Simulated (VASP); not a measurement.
# CuI (Marshite): the band gap up a ladder of functionals, part 6 of 8

How does the gap of CuI (Marshite) depend on the functional? LASPH is on for some levels and off for others; the table marks which. The start is a cell from a database of measured crystal structures.

VASP 6.6.1, plane waves and PAW; the level of theory is named at each step.

Still holding for the runs below: Spin-orbit coupling is off here; with elements this heavy it splits and shifts levels by tenths of an eV or more.

So far, least gap on mesh and path (eV): step 2 (bands, level LDA, k 4×4×4) 0.978; step 4 (bands, level r2SCAN, k 4×4×4) 1.61; step 5 (bands, level TB-mBJ, k 4×4×4) 2.20; step 6 (bands, level BLYP, k 4×4×4) 1.21; step 8 (bands, level HSE06, k 4×4×4) 2.61.

The database entry behind the starting cell differs from later determinations by our own check (about 0.15 % long (mineral sample)), so it need not match the best structure at ambient conditions.

### Step 10. Bands with PBE-EpsX, k 4×4×4

This step: PBE-EpsX, exact-exchange share 1/6.443; plane waves and PAW (Cu, I) (VASP 6.6.1).

Here the share of exact exchange is set to the inverse of the computed dielectric constant, since screening weakens exchange.

Input file INCAR:

```
SYSTEM = CuI
PREC = Accurate
ENCUT = 400
EDIFF = 1E-06
NELM = 100
ISMEAR = 0
SIGMA = 0.02
LREAL = .FALSE.
ALGO = Normal
LHFCALC = .TRUE.
AEXX = 0.155
GGA = PE
LASPH = .TRUE.
NBANDS = 15
PRECFOCK = Fast
HFRCUT = -1
LORBIT = 11
LWAVE = .FALSE.
LCHARG = .FALSE.
KPAR = 4
```

Input file POSCAR:

```
CuI
1.0
    0.0000000000      3.0315000000      3.0315000000
    3.0315000000      0.0000000000      3.0315000000
    3.0315000000      3.0315000000      0.0000000000
Cu I
1 1
Direct
    0.2500000000      0.2500000000      0.2500000000
    0.0000000000      0.0000000000      0.0000000000
```

Input file KPOINTS:

```
Automatic mesh
0
Gamma
4 4 4
0 0 0
```

Input file KPOINTS_OPT:

```
Line mode
6
Line-mode
Reciprocal
  0.00000000   0.00000000   0.00000000 GAMMA
  0.50000000   0.00000000   0.50000000 X

  0.50000000   0.00000000   0.50000000 X
  0.50000000   0.25000000   0.75000000 W

  0.50000000   0.25000000   0.75000000 W
  0.37500000   0.37500000   0.75000000 K

  0.37500000   0.37500000   0.75000000 K
  0.00000000   0.00000000   0.00000000 GAMMA

  0.00000000   0.00000000   0.00000000 GAMMA
  0.50000000   0.50000000   0.50000000 L

  0.50000000   0.50000000   0.50000000 L
  0.62500000   0.25000000   0.62500000 U

  0.62500000   0.25000000   0.62500000 U
  0.50000000   0.25000000   0.75000000 W

  0.50000000   0.25000000   0.75000000 W
  0.50000000   0.50000000   0.50000000 L

  0.50000000   0.50000000   0.50000000 L
  0.37500000   0.37500000   0.75000000 K

  0.62500000   0.25000000   0.62500000 U
  0.50000000   0.00000000   0.50000000 X
```

The projector-augmented-wave data sets are Cu and I (PBE family, release 64).

Run with:

```console
$ mpirun -np 4 vasp_std
```

Numbers of over 12 decimals in the logs are rounded to 6 here.

Log:

```text
[banner, memory and clock lines left out]
running    4 mpi-ranks, on    1 nodes
[...]
LDA part: xc-table for (Slater+PW92), standard interpolation
 found WAVECAR, reading the header
 POSCAR, INCAR and KPOINTS ok, starting setup
[...]
HFRCUT set to (new)   9.477592
 reading WAVECAR
 the WAVECAR file was read successfully
 initial charge from wavefunction
 entering main loop
       N       E                     dE             d eps       ncg     rms          rms(c)
DAV:   1    -0.641238166348E+01   -0.64124E+01   -0.26617E-01   337   0.195E+01    0.171E+00
DAV:   2    -0.638711223879E+01    0.25269E-01   -0.27714E-01   282   0.182E+01    0.155E+00
DAV:   3    -0.638921922336E+01   -0.21070E-02   -0.16518E-02   367   0.328E+00    0.988E-01
DAV:   4    -0.638936598174E+01   -0.14676E-03   -0.17444E-03   365   0.853E-01    0.669E-01
DAV:   5    -0.638931212112E+01    0.53861E-04   -0.27521E-04   325   0.549E-01    0.419E-01
DAV:   6    -0.638930440565E+01    0.77155E-05   -0.17227E-05   402   0.822E-02    0.245E-01
DAV:   7    -0.638930125197E+01    0.31537E-05   -0.28298E-06   303   0.338E-02    0.144E-01
DAV:   8    -0.638930037386E+01    0.87811E-06   -0.68683E-07   204   0.206E-02
   1 F= -.63893004E+01 E0= -.63893004E+01  d E =-.698611E-22
 Start KPOINTS_OPT (optional k-point list driver)
k-point batch [1-8\60]
       N       E                     dE             ncg
DAV:   1     0.861846289270E+03   -0.18370E+04      240
DAV:   2     0.243303342752E+02   -0.83752E+03      240
DAV:   3    -0.340067037977E+02   -0.58337E+02      338
DAV:   4    -0.358171190965E+02   -0.18104E+01      303
DAV:   5    -0.358944578223E+02   -0.77339E-01      394
DAV:   6    -0.358960515225E+02   -0.15937E-02      346
DAV:   7    -0.358960697179E+02   -0.18195E-04      401
DAV:   8    -0.358960699230E+02   -0.20512E-06      274
[...]
k-point batch [57-60\60]
       N       E                     dE             ncg
DAV:   1     0.251035611198E+04   -0.17444E+04      120
DAV:   2     0.211249175448E+04   -0.39786E+03      120
DAV:   3     0.208579824297E+04   -0.26694E+02      176
DAV:   4     0.208501017844E+04   -0.78806E+00      162
DAV:   5     0.208497725515E+04   -0.32923E-01      201
DAV:   6     0.208497693868E+04   -0.31647E-03      176
DAV:   7     0.208497693373E+04   -0.49475E-05      208
DAV:   8     0.208497693368E+04   -0.56792E-07      144
```

Wall time 75 s (4 MPI ranks of Intel Xeon 6975P-C (Granite Rapids), shared host); peak memory 0.68 GiB.

Parts of OUTCAR (step 10):

```text
 POSITION                                       TOTAL-FORCE (eV/Angst)
 -----------------------------------------------------------------------------------
      1.51575      1.51575      1.51575         0.000000      0.000000      0.000000
      0.00000      0.00000      0.00000        -0.000000     -0.000000     -0.000000
 -----------------------------------------------------------------------------------
    total drift:                               -0.000299     -0.000250     -0.000202

  FREE ENERGIE OF THE ION-ELECTRON SYSTEM (eV)
  ---------------------------------------------------
  free  energy   TOTEN  =        -6.3893003739 eV

  energy  without entropy=       -6.3893003739  energy(sigma->0) =       -6.38930037

[... 2 parts as in an earlier step ...]

[... 1 further part left out ...]
[key lines of the parts left out:]
E-fermi :   3.7483
```

The k-mesh is coarse for unscreened exact exchange, which converges slowly with it. The share of exact exchange rests on that dielectric constant; a constant that is too large makes it too small.

The electronic bands at the labelled points (eV, zero at the valence-band top; v1 is the highest filled band, c1 the lowest empty one):

```
          point     v4     v3     v2     v1    c1    c2     c3     c4
              Γ  -2.26   0.00   0.00   0.00  2.47  6.20   6.20   6.20
0.60 of the way  -2.20  -1.53  -1.27  -1.27  4.31  4.67   8.57   8.87
              X  -2.17  -2.11  -1.80  -1.80  3.87  4.19  10.69  11.35
0.60 of the way  -2.25  -2.16  -1.94  -1.60  4.86  5.10   8.79   8.83
              W  -2.23  -2.16  -2.01  -1.54  5.87  5.97   7.40   7.64
0.40 of the way  -2.24  -2.11  -1.97  -1.52  5.16  6.00   7.84   8.21
              K  -2.24  -2.09  -1.83  -1.48  4.35  5.97   8.91   9.29
0.60 of the way  -2.24  -1.34  -0.90  -0.27  4.12  6.00   6.74   7.01
              Γ  -2.26   0.00   0.00   0.00  2.47  6.20   6.20   6.20
0.40 of the way  -2.27  -1.22  -0.29  -0.29  3.53  6.37   6.66   6.66
              L  -2.23  -2.18  -0.80  -0.80  3.48  6.73   6.73   8.73
0.40 of the way  -2.24  -2.15  -1.27  -0.98  4.27  6.19   7.30   8.72
              U  -2.24  -2.09  -1.83  -1.48  4.35  5.97   8.91   9.29
0.40 of the way  -2.24  -2.10  -1.91  -1.51  4.74  5.99   8.29   8.61
              W  -2.23  -2.16  -2.01  -1.54  5.87  5.97   7.40   7.64
0.40 of the way  -2.25  -2.10  -1.70  -1.29  5.18  5.88   7.49   8.98
              L  -2.23  -2.18  -0.80  -0.80  3.48  6.73   6.73   8.73
0.40 of the way  -2.24  -2.15  -1.27  -0.98  4.27  6.19   7.30   8.72
              K  -2.24  -2.09  -1.83  -1.48  4.35  5.97   8.91   9.29
      jump to U  -2.24  -2.09  -1.83  -1.48  4.35  5.97   8.91   9.29
0.60 of the way  -2.19  -2.16  -1.80  -1.74  4.03  4.48  10.10  10.72
              X  -2.17  -2.11  -1.80  -1.80  3.87  4.19  10.69  11.35
```

Of the projections kept (Cu, I), the largest for each band there; the rest of the weight can lie on other orbitals:

```csv
point,v4,v3,v2,v1,c1,c2,c3,c4
Γ,Cu 0.99,Cu 0.60,Cu 0.60,Cu 0.60,Cu 0.55,Cu 0.59,Cu 0.59,Cu 0.59
X,Cu 1.00,Cu 0.97,Cu 0.89,Cu 0.89,Cu 0.63,Cu 0.67,I 0.75,I 0.53
W,Cu 0.94,Cu 0.99,Cu 0.99,Cu 0.91,I 0.65,Cu 0.51,Cu 0.57,I 0.59
K,Cu 1.00,Cu 0.98,Cu 0.95,Cu 0.83,Cu 0.64,I 0.55,I 0.69,I 0.61
Γ,Cu 0.99,Cu 0.60,Cu 0.60,Cu 0.60,Cu 0.55,Cu 0.59,Cu 0.59,Cu 0.59
L,Cu 1.00,Cu 0.99,Cu 0.68,Cu 0.68,Cu 0.64,Cu 0.53,Cu 0.53,I 0.72
```

The gap is 2.47 eV, direct at Γ. Against LDA that is +1.49 eV; this run took 9.4 times the core time, on fewer points of the path.

### Step 11. Bands with PBE0, k 4×4×4

This step: PBE0; plane waves and PAW (Cu, I) (VASP 6.6.1).

PBE0 keeps a quarter of exact exchange at all ranges; it tends to overshoot small gaps. A prediction first. If the gap is linear in the share of exact exchange, PBE (1.14 eV at 0) and PBE-EpsX (2.47 eV at 0.155) give a slope of 8.58 eV per unit share, so a share of 0.250 should give 3.28 eV.

INCAR: that of step 10 with these lines changed.

```diff
@@ -10,3 +10,3 @@
 LHFCALC = .TRUE.
-AEXX = 0.155
+AEXX = 0.25
 GGA = PE
```

POSCAR is that of step 10.

KPOINTS is that of step 10.

KPOINTS_OPT is that of step 10.

Run with:

```console
$ mpirun -np 4 vasp_std
```

Log:

```text
[... set-up lines as in an earlier step ...]
 entering main loop
       N       E                     dE             d eps       ncg     rms          rms(c)
DAV:   1    -0.701097037713E+01   -0.70110E+01   -0.66031E-01   345   0.317E+01    0.273E+00
DAV:   2    -0.695520966676E+01    0.55761E-01   -0.50780E-01   296   0.258E+01    0.273E+00
DAV:   3    -0.696821748741E+01   -0.13008E-01   -0.40214E-02   283   0.168E+00    0.189E+00
DAV:   4    -0.696654563267E+01    0.16719E-02   -0.77338E-03   296   0.340E+00    0.111E+00
DAV:   5    -0.696667570102E+01   -0.13007E-03   -0.87628E-04   357   0.328E-01    0.714E-01
DAV:   6    -0.696661533266E+01    0.60368E-04   -0.19868E-04   324   0.502E-01    0.426E-01
DAV:   7    -0.696660653891E+01    0.87938E-05   -0.24119E-05   388   0.919E-02    0.240E-01
DAV:   8    -0.696660276032E+01    0.37786E-05   -0.52082E-06   303   0.632E-02    0.140E-01
DAV:   9    -0.696660180710E+01    0.95322E-06   -0.99094E-07   204   0.213E-02
   1 F= -.69666018E+01 E0= -.69666018E+01  d E =-.175274E-32
 Start KPOINTS_OPT (optional k-point list driver)
k-point batch [1-8\60]
       N       E                     dE             ncg
DAV:   1     0.852075383786E+03   -0.18468E+04      240
DAV:   2    -0.630656549662E+02   -0.91514E+03      240
DAV:   3    -0.129577027480E+03   -0.66511E+02      331
DAV:   4    -0.131825825479E+03   -0.22488E+01      318
DAV:   5    -0.131907863837E+03   -0.82038E-01      394
DAV:   6    -0.131908837224E+03   -0.97339E-03      353
DAV:   7    -0.131908850813E+03   -0.13589E-04      379
DAV:   8    -0.131908851013E+03   -0.20021E-06      274
[...]
k-point batch [57-60\60]
       N       E                     dE             ncg
DAV:   1     0.250024213740E+04   -0.17546E+04      120
DAV:   2     0.206681661655E+04   -0.43343E+03      120
DAV:   3     0.203738115391E+04   -0.29435E+02      176
DAV:   4     0.203650635997E+04   -0.87479E+00      162
DAV:   5     0.203646996848E+04   -0.36391E-01      201
DAV:   6     0.203646952465E+04   -0.44383E-03      169
DAV:   7     0.203646951835E+04   -0.62987E-05      208
DAV:   8     0.203646951826E+04   -0.89470E-07      144
```

Elapsed: 76 s, on 4 MPI ranks; peak memory 0.67 GiB.

From OUTCAR (step 11):

```text
 POSITION                                       TOTAL-FORCE (eV/Angst)
 -----------------------------------------------------------------------------------
      1.51575      1.51575      1.51575        -0.000000      0.000000     -0.000000
      0.00000      0.00000      0.00000         0.000000     -0.000000      0.000000
 -----------------------------------------------------------------------------------
    total drift:                               -0.000548     -0.000410     -0.000308

  FREE ENERGIE OF THE ION-ELECTRON SYSTEM (eV)
  ---------------------------------------------------
  free  energy   TOTEN  =        -6.9666018071 eV

  energy  without entropy=       -6.9666018071  energy(sigma->0) =       -6.96660181

[... 2 parts as in an earlier step ...]

[... 1 further part left out ...]
[key lines of the parts left out:]
E-fermi :   3.2722
```

The electronic bands at the labelled points (eV, zero at the valence-band top; v1 is the highest filled band, c1 the lowest empty one):

| point | v4 | v3 | v2 | v1 | c1 | c2 | c3 | c4 |
| --- | --- | --- | --- | --- | --- | --- | --- | --- |
| Γ | -2.53 | 0.00 | 0.00 | 0.00 | 3.29 | 7.03 | 7.03 | 7.03 |
| 0.60 of the way | -2.48 | -1.69 | -1.37 | -1.37 | 5.08 | 5.49 | 9.40 | 9.76 |
| X | -2.45 | -2.33 | -1.98 | -1.98 | 4.59 | 4.98 | 11.61 | 12.32 |
| 0.60 of the way | -2.49 | -2.41 | -2.16 | -1.77 | 5.59 | 5.94 | 9.66 | 9.70 |
| W | -2.43 | -2.41 | -2.28 | -1.72 | 6.61 | 6.88 | 8.25 | 8.42 |
| 0.40 of the way | -2.49 | -2.35 | -2.20 | -1.69 | 5.94 | 6.84 | 8.68 | 9.04 |
| K | -2.51 | -2.35 | -2.04 | -1.61 | 5.11 | 6.80 | 9.75 | 10.18 |
| 0.60 of the way | -2.51 | -1.47 | -0.95 | -0.29 | 4.97 | 6.80 | 7.58 | 7.83 |
| Γ | -2.53 | 0.00 | 0.00 | 0.00 | 3.29 | 7.03 | 7.03 | 7.03 |
| 0.40 of the way | -2.54 | -1.33 | -0.31 | -0.31 | 4.36 | 7.18 | 7.50 | 7.50 |
| L | -2.50 | -2.45 | -0.85 | -0.85 | 4.30 | 7.54 | 7.54 | 9.54 |
| 0.40 of the way | -2.51 | -2.41 | -1.37 | -1.05 | 5.10 | 6.98 | 8.13 | 9.57 |
| U | -2.51 | -2.35 | -2.04 | -1.61 | 5.11 | 6.80 | 9.75 | 10.18 |
| 0.40 of the way | -2.50 | -2.35 | -2.12 | -1.66 | 5.51 | 6.82 | 9.14 | 9.46 |
| W | -2.43 | -2.41 | -2.28 | -1.72 | 6.61 | 6.88 | 8.25 | 8.42 |
| 0.40 of the way | -2.51 | -2.36 | -1.87 | -1.40 | 6.04 | 6.64 | 8.35 | 9.79 |
| L | -2.50 | -2.45 | -0.85 | -0.85 | 4.30 | 7.54 | 7.54 | 9.54 |
| 0.40 of the way | -2.51 | -2.41 | -1.37 | -1.05 | 5.10 | 6.98 | 8.13 | 9.57 |
| K | -2.51 | -2.35 | -2.04 | -1.61 | 5.11 | 6.80 | 9.75 | 10.18 |
| jump to U | -2.51 | -2.35 | -2.04 | -1.61 | 5.11 | 6.80 | 9.75 | 10.18 |
| 0.60 of the way | -2.46 | -2.40 | -1.98 | -1.91 | 4.76 | 5.27 | 11.01 | 11.65 |
| X | -2.45 | -2.33 | -1.98 | -1.98 | 4.59 | 4.98 | 11.61 | 12.32 |

Of the projections kept (Cu, I), the largest for each band there; the rest of the weight can lie on other orbitals:

```
point       v4       v3       v2       v1       c1       c2       c3       c4
    Γ  Cu 1.00  Cu 0.56  Cu 0.56  Cu 0.56  Cu 0.54  Cu 0.59  Cu 0.59  Cu 0.59
    X  Cu 1.00  Cu 0.97  Cu 0.84  Cu 0.84  Cu 0.61  Cu 0.67   I 0.75   I 0.53
    W  Cu 0.90  Cu 0.99  Cu 0.99  Cu 0.89   I 0.66  Cu 0.51  Cu 0.56   I 0.61
    K  Cu 1.00  Cu 0.98  Cu 0.93  Cu 0.77  Cu 0.63   I 0.55   I 0.69   I 0.62
    Γ  Cu 1.00  Cu 0.56  Cu 0.56  Cu 0.56  Cu 0.54  Cu 0.59  Cu 0.58  Cu 0.59
    L  Cu 1.00  Cu 0.99  Cu 0.63  Cu 0.63  Cu 0.64  Cu 0.53  Cu 0.53   I 0.73
```

The gap is 3.29 eV, direct at Γ. Against LDA that is +2.31 eV; this run took 9.5 times the core time, on fewer points of the path. The straight line predicted 3.28 eV, which is -0.01 eV off.

### Step 12. Bands with HSE03, k 4×4×4

This step: HSE03; plane waves and PAW (Cu, I) (VASP 6.6.1).

HSE03, as typed here, screens exact exchange more strongly than HSE06 (HFSCREEN 0.3 against 0.2).

INCAR: that of step 11 with these lines changed.

```diff
@@ -12,2 +12,3 @@
 GGA = PE
+HFSCREEN = 0.3
 LASPH = .TRUE.
@@ -15,3 +16,2 @@
 PRECFOCK = Fast
-HFRCUT = -1
 LORBIT = 11
```

POSCAR is that of step 11.

KPOINTS is that of step 11.

KPOINTS_OPT is that of step 11.

Run with:

```console
$ mpirun -np 4 vasp_std
```

Log:

```text
[... set-up lines as in an earlier step ...]
 entering main loop
       N       E                     dE             d eps       ncg     rms          rms(c)
DAV:   1    -0.630478617194E+01   -0.63048E+01   -0.69210E-01   329   0.315E+01    0.266E+00
DAV:   2    -0.622971264916E+01    0.75074E-01   -0.62789E-01   296   0.291E+01    0.250E+00
DAV:   3    -0.623816207547E+01   -0.84494E-02   -0.34796E-02   353   0.310E+00    0.163E+00
DAV:   4    -0.623772943963E+01    0.43264E-03   -0.50154E-03   324   0.230E+00    0.994E-01
[...]
DAV:   8    -0.623759012272E+01    0.42048E-05   -0.26663E-06   282   0.241E-02    0.136E-01
DAV:   9    -0.623758896418E+01    0.11585E-05   -0.75137E-07   211   0.122E-02    0.796E-02
DAV:  10    -0.623758854410E+01    0.42008E-06   -0.54311E-07   204   0.829E-03
   1 F= -.62375885E+01 E0= -.62375885E+01  d E =-.353322E-17
 Start KPOINTS_OPT (optional k-point list driver)
k-point batch [1-8\60]
       N       E                     dE             ncg
DAV:   1     0.883860584493E+03   -0.18150E+04      240
DAV:   2     0.172744680725E+02   -0.86659E+03      240
DAV:   3    -0.465614194125E+02   -0.63836E+02      331
DAV:   4    -0.488510184437E+02   -0.22896E+01      310
DAV:   5    -0.489354961820E+02   -0.84478E-01      394
DAV:   6    -0.489369730668E+02   -0.14769E-02      353
DAV:   7    -0.489369916309E+02   -0.18564E-04      394
DAV:   8    -0.489369918530E+02   -0.22203E-06      274
[...]
k-point batch [57-60\60]
       N       E                     dE             ncg
DAV:   1     0.252049349358E+04   -0.17343E+04      120
DAV:   2     0.210831547503E+04   -0.41218E+03      120
DAV:   3     0.207962910512E+04   -0.28686E+02      176
DAV:   4     0.207873222364E+04   -0.89688E+00      169
DAV:   5     0.207869622857E+04   -0.35995E-01      201
DAV:   6     0.207869577907E+04   -0.44950E-03      169
DAV:   7     0.207869577254E+04   -0.65338E-05      208
DAV:   8     0.207869577245E+04   -0.92039E-07      144
```

The job ended after 82 s (4 MPI ranks; peak memory 1 GiB).

From OUTCAR (step 12):

```text
 POSITION                                       TOTAL-FORCE (eV/Angst)
 -----------------------------------------------------------------------------------
      1.51575      1.51575      1.51575        -0.000000     -0.000000     -0.000000
      0.00000      0.00000      0.00000         0.000000      0.000000      0.000000
 -----------------------------------------------------------------------------------
    total drift:                               -0.000292     -0.000237     -0.000172

  FREE ENERGIE OF THE ION-ELECTRON SYSTEM (eV)
  ---------------------------------------------------
  free  energy   TOTEN  =        -6.2375885441 eV

  energy  without entropy=       -6.2375885441  energy(sigma->0) =       -6.23758854

[... 2 parts as in an earlier step ...]

[... 1 further part left out ...]
[key lines of the parts left out:]
E-fermi :   3.7175
```

The electronic bands at the labelled points (eV, zero at the valence-band top; v1 is the highest filled band, c1 the lowest empty one):

```
          point     v4     v3     v2     v1    c1    c2     c3     c4
              Γ  -2.43   0.00   0.00   0.00  2.38  6.08   6.08   6.08
0.60 of the way  -2.38  -1.62  -1.32  -1.32  4.16  4.54   8.43   8.76
              X  -2.35  -2.24  -1.90  -1.90  3.68  4.04  10.61  11.30
0.60 of the way  -2.38  -2.32  -2.08  -1.70  4.67  4.98   8.67   8.71
              W  -2.34  -2.32  -2.19  -1.65  5.67  5.89   7.28   7.47
0.40 of the way  -2.39  -2.26  -2.11  -1.62  5.01  5.87   7.71   8.07
              K  -2.41  -2.25  -1.95  -1.55  4.19  5.83   8.77   9.17
0.60 of the way  -2.41  -1.41  -0.93  -0.29  4.04  5.86   6.63   6.87
              Γ  -2.43   0.00   0.00   0.00  2.38  6.08   6.08   6.08
0.40 of the way  -2.44  -1.29  -0.30  -0.30  3.43  6.23   6.54   6.54
              L  -2.40  -2.35  -0.82  -0.82  3.37  6.58   6.58   8.59
0.40 of the way  -2.41  -2.31  -1.32  -1.01  4.16  6.03   7.16   8.59
              U  -2.41  -2.25  -1.95  -1.55  4.19  5.83   8.77   9.17
0.40 of the way  -2.40  -2.25  -2.03  -1.59  4.58  5.85   8.16   8.48
              W  -2.34  -2.32  -2.19  -1.65  5.67  5.89   7.28   7.47
0.40 of the way  -2.41  -2.27  -1.79  -1.36  5.08  5.70   7.37   8.81
              L  -2.40  -2.35  -0.82  -0.82  3.37  6.58   6.58   8.59
0.40 of the way  -2.41  -2.31  -1.32  -1.01  4.16  6.03   7.16   8.59
              K  -2.41  -2.25  -1.95  -1.55  4.19  5.83   8.77   9.17
      jump to U  -2.41  -2.25  -1.95  -1.55  4.19  5.83   8.77   9.17
0.60 of the way  -2.36  -2.30  -1.91  -1.84  3.85  4.33  10.01  10.63
              X  -2.35  -2.24  -1.90  -1.90  3.68  4.04  10.61  11.30
```

Of the projections kept (Cu, I), the largest for each band there; the rest of the weight can lie on other orbitals:

```
point       v4       v3       v2       v1       c1       c2       c3       c4
    Γ  Cu 1.00  Cu 0.57  Cu 0.57  Cu 0.57  Cu 0.54  Cu 0.58  Cu 0.58  Cu 0.59
    X  Cu 1.00  Cu 0.97  Cu 0.85  Cu 0.85  Cu 0.61  Cu 0.67   I 0.75   I 0.53
    W  Cu 0.91  Cu 0.99  Cu 0.99  Cu 0.89   I 0.66  Cu 0.51  Cu 0.56   I 0.61
    K  Cu 1.00  Cu 0.98  Cu 0.93  Cu 0.78  Cu 0.63   I 0.55   I 0.69   I 0.62
    Γ  Cu 1.00  Cu 0.57  Cu 0.57  Cu 0.57  Cu 0.54  Cu 0.58  Cu 0.59  Cu 0.58
    L  Cu 1.00  Cu 0.99  Cu 0.64  Cu 0.64  Cu 0.64  Cu 0.52  Cu 0.53   I 0.73
```

The gap is 2.38 eV, direct at Γ. Against LDA that is +1.40 eV; this run took 10 times the core time, on fewer points of the path.

(Part 6 of 8 ends here.)

[Lines on the potential files, build, host, timing and source positions are cut from VASP's logs without a mark.]

[Logs are printed without paths, hosts, clocks, repeated set-up lines and the standing remarks that a program may print on its own settings, such as how far it seeks lower states.]

[Hosts, paths, dates, database ids (printed as entryN), source tags and the programs' standing remarks are cut or masked in the printed files.]

[A measured line is paired with the nearest computed mode of its activity, which favours agreement.]

[In band tables of VASP the shares of atoms and orbitals are scaled to a sum of 1 inside the atoms' spheres.]
